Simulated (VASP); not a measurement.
# ScIn (P4/mmm) in VASP: notebook, part 2 of 2

VASP 6.6.1. The steps go on from the part before.

## 4. Single point, PBEsol

This run uses another cell than the first one, of 20.35 Å³/atom.

INCAR

```
PREC = Accurate
ENCUT = 520
EDIFF = 1E-6
ISMEAR = 0
SIGMA = 0.05
LREAL = F
LASPH = T
NELM = 60
ALGO = Normal
ISIF = 2
LWAVE = F
LCHARG = F
GGA = PS
NBANDS = 19
```

KPOINTS

```
regular mesh
0
Gamma
  7 7 5
```

POSCAR

```
ScIn
1.0
    3.1102472331      0.0000000000      0.0000000000
    0.0000000000      3.1102472331      0.0000000000
    0.0000000000      0.0000000000      4.2063686755
Sc In
1 1
Direct
    0.0000000000      0.0000000000      0.0000000000
    0.5000000000      0.5000000000      0.5000000000
```

Potentials or basis: VASP PAW PBE potentials, release 64 (Sc_sv, In_d).

Run with:

```sh
$ cat potpaw_PBE.64/Sc_sv/POTCAR potpaw_PBE.64/In_d/POTCAR > POTCAR
$ mpirun -np 1 vasp_std > vasp.out
```

OUTCAR:

```text
PREC = Accurate
   ENCUT = 520
   EDIFF = 1E-6
   ISMEAR = 0
   LREAL = F
   LASPH = T
   NELM = 60
   ISIF = 2
   GGA = PS

 ion  position               nearest neighbor table
   1  0.000  0.000  0.000-   2 3.04   2 3.04   2 3.04   2 3.04   2 3.04   2 3.04   2 3.04   2 3.04

   2  0.500  0.500  0.500-   1 3.04   1 3.04   1 3.04   1 3.04   1 3.04   1 3.04   1 3.04   1 3.04

  LATTYP: Found a simple tetragonal cell.
 ALAT       =     3.1102472331
 C/A-ratio  =     1.3524226083

  Lattice vectors:

 A1 = (   3.1102472331,   0.0000000000,   0.0000000000)
 A2 = (   0.0000000000,   3.1102472331,   0.0000000000)
 A3 = (   0.0000000000,   0.0000000000,   4.2063686755)

Analysis of symmetry for initial positions (statically):
=====================================================================
 Subroutine PRICEL returns:
 Original cell was already a primitive cell.

 Routine SETGRP: Setting up the symmetry group for a
 simple tetragonal supercell.

 Subroutine GETGRP returns: Found 16 space group operations
 (whereof 16 operations were pure point group operations)
[... 161 lines left out ...]
  free energy    TOTEN  =       -10.54594804 eV

  energy without entropy =      -10.54307151  energy(sigma->0) =      -10.54450978

 E-fermi :   7.5970     XC(G=0): -11.2294

 val. band max:        7.5887588115   @ k =   0.1429   0.1429   0.0000
 cond. band min:       7.6052008175   @ k =   0.1429   0.0000   0.4000
 fundamental gap:      0.0164420060
 Fermi energy:         7.5970235229

 k-point     1 :       0.0000    0.0000    0.0000
  band No.  band energies     occupation
      1     -41.6533      2.00000
      2     -20.4379      2.00000
      3     -20.2207      2.00000
      4     -20.2207      2.00000
      5      -7.0134      2.00000
      6      -6.7640      2.00000
[... 505 lines left out ...]
      6      -6.7562      2.00000
[... 11 lines left out ...]
     18      13.4924      0.00000
     19      18.0411      0.00000

 [... further k-points ...]

------------------------ aborting loop because EDIFF is reached ----------------------------------------

  FORCE on cell =-STRESS in cart. coord.  units (eV):
  Direction    XX          YY          ZZ          XY          YZ          ZX
  --------------------------------------------------------------------------------------
  -------------------------------------------------------------------------------------
  Total        1.2499803      1.2499803      1.2477016      0.0000000     -0.0000000      0.0000000
  in kB       49.2171645     49.2171645     49.1274432      0.0000000     -0.0000000      0.0000000
  external PRESSURE =      49.1872574 kB  Pullay stress =       0.0000000 kB

 VOLUME and BASIS-vectors are now :
 -----------------------------------------------------------------------------
  energy-cutoff  :      520.00
  volume of cell :       40.69
      direct lattice vectors                 reciprocal lattice vectors
     3.110247233  0.000000000  0.000000000     0.321517849  0.000000000  0.000000000
     0.000000000  3.110247233  0.000000000     0.000000000  0.321517849  0.000000000
     0.000000000  0.000000000  4.206368676     0.000000000  0.000000000  0.237734749

 POSITION                                       TOTAL-FORCE (eV/Angst)
 -----------------------------------------------------------------------------------
      0.00000      0.00000      0.00000         0.000000      0.000000      0.000000
      1.55512      1.55512      2.10318         0.000000      0.000000      0.000000
 -----------------------------------------------------------------------------------
    total drift:                                0.000000      0.000000     -0.000000

  FREE ENERGIE OF THE ION-ELECTRON SYSTEM (eV)
  ---------------------------------------------------
  free  energy   TOTEN  =       -10.5459480434 eV

  energy  without entropy=      -10.5430715120  energy(sigma->0) =      -10.54450978
```

stdout:

```text
POSCAR found type information on POSCAR ScIn
 POSCAR found :  2 types and       2 ions
 scaLAPACK will be used
 -----------------------------------------------------------------------------
|                                                                             |
|                                                                             |
|     You enforced a specific xc type in the INCAR file but a different       |
|     I HOPE YOU KNOW WHAT YOU ARE DOING!                                     |
|                                                                             |
 -----------------------------------------------------------------------------

 LDA part: xc-table for (Slater+PW92), standard interpolation
 POSCAR, INCAR and KPOINTS ok, starting setup
 FFT: planning ... GRIDC
 FFT: planning ... GRID_SOFT
 FFT: planning ... GRID
 WAVECAR not read
 entering main loop
```

Run time: 16 s. Hardware: 1 thread of Intel Xeon Platinum 8124M at 3.00GHz (Skylake/Cascade Lake), shared host; peak memory 0.16 GiB.

Results:

```yaml
Free_energy: -10.5459 eV
Pressure: 4.9 GPa
Band_gap_on_the_k_mesh: zero (bands 12 and 13 overlap by 0.37 eV)
```

Levels at points of the mesh, in eV from the Fermi level:
| k point | band 8 | band 9 | band 10 | band 11 | band 12 | band 13 | band 14 | band 15 | band 16 | band 17 |
| --- | --- | --- | --- | --- | --- | --- | --- | --- | --- | --- |
| (0.00, 0.00, 0.00) | -14.09 | -14.00 | -9.11 | -0.81 | -0.14 | -0.05 | 2.75 | 2.75 | 3.54 | 6.52 |

Caveat: the cell stands under pressure; the PAW data sets were made with another functional, which shifts forces and pressure a little; spin-orbit coupling is left out, which moves the levels of the heavy elements.

## 5. Single point, PBEsol

This run uses another cell than the first one, of 21.56 Å³/atom.

INCAR

```
ALGO     = Normal         # electronic algorithm
EDIFF    = 1E-6           # SCF threshold, eV
ENCUT    = 520            # plane-wave cutoff, eV
GGA      = PS             # functional
ISIF     = 2              # what is computed and relaxed
ISMEAR   = 0              # smearing method
LASPH    = T              # aspherical terms in the spheres
LCHARG   = F              # write CHGCAR
LREAL    = F              # projectors in reciprocal space
LWAVE    = F              # write WAVECAR
NBANDS   = 19             # bands
NELM     = 100            # most SCF steps
PREC     = Accurate       # precision mode
SIGMA    = 0.05           # smearing width, eV
```

KPOINTS

```
k-points
0
Gamma
  7 7 5
```

POSCAR

```
ScIn
1.0
    3.1748881225      0.0000000000      0.0000000000
    0.0000000000      3.1748881225      0.0000000000
    0.0000000000      0.0000000000      4.2778756509
Sc In
1 1
Direct
    0.0000000000      0.0000000000      0.0000000000
    0.5000000000      0.5000000000      0.5000000000
```

Run with:

```sh
$ cat potpaw_PBE.64/Sc_sv/POTCAR potpaw_PBE.64/In_d/POTCAR > POTCAR
$ mpirun -np 1 vasp_std > vasp.out
```

Wall time 14 s (1 thread of Intel Xeon Platinum 8124M at 3.00GHz (Skylake/Cascade Lake), shared host); peak memory 0.16 GiB.

The run converged. Its results:

- Free energy: -10.5823 eV
- Pressure: -0.1 GPa
- Band gap on the k mesh: zero (bands 12 and 13 overlap by 0.35 eV)

Levels at points of the mesh, in eV from the Fermi level:
```tsv
k point	band 10	band 11	band 12	band 13	band 14	band 15
(0.00, 0.00, 0.00)	-8.83	-0.78	-0.12	-0.08	2.56	2.56
```

Caveat: the PAW data sets were made with another functional, which shifts forces and pressure a little; spin-orbit coupling is left out, which moves the levels of the heavy elements.

## 6. Summary

```csv
cell,gap on the mesh (eV),pressure (GPa)
"a = 2.967, b = 2.967, c = 4.085 Å, 2 atoms",none,19.9
"a = 3.060, b = 3.060, c = 4.144 Å, 2 atoms",none,9.9
"a = 3.110, b = 3.110, c = 4.206 Å, 2 atoms",none,4.9
"a = 3.175, b = 3.175, c = 4.278 Å, 2 atoms",none,-0.1
```

Alike in all rows: task single point; level PBEsol; potentials or basis VASP PAW PBE potentials, release 64 (Sc_sv, In_d); no spin polarisation; k mesh 7 × 7 × 5; cutoff (eV) 520; smearing gaussian 0.05 eV.

Caveats: the PAW data sets were made with another functional, which shifts forces and pressure a little; spin-orbit coupling is left out, which moves the levels of the heavy elements; the cell stands under pressure (at least some runs).

Absolute energies hang on the potentials; compare differences alone.

The gap in the log of VASP goes by the Fermi energy; the results here count the filled bands.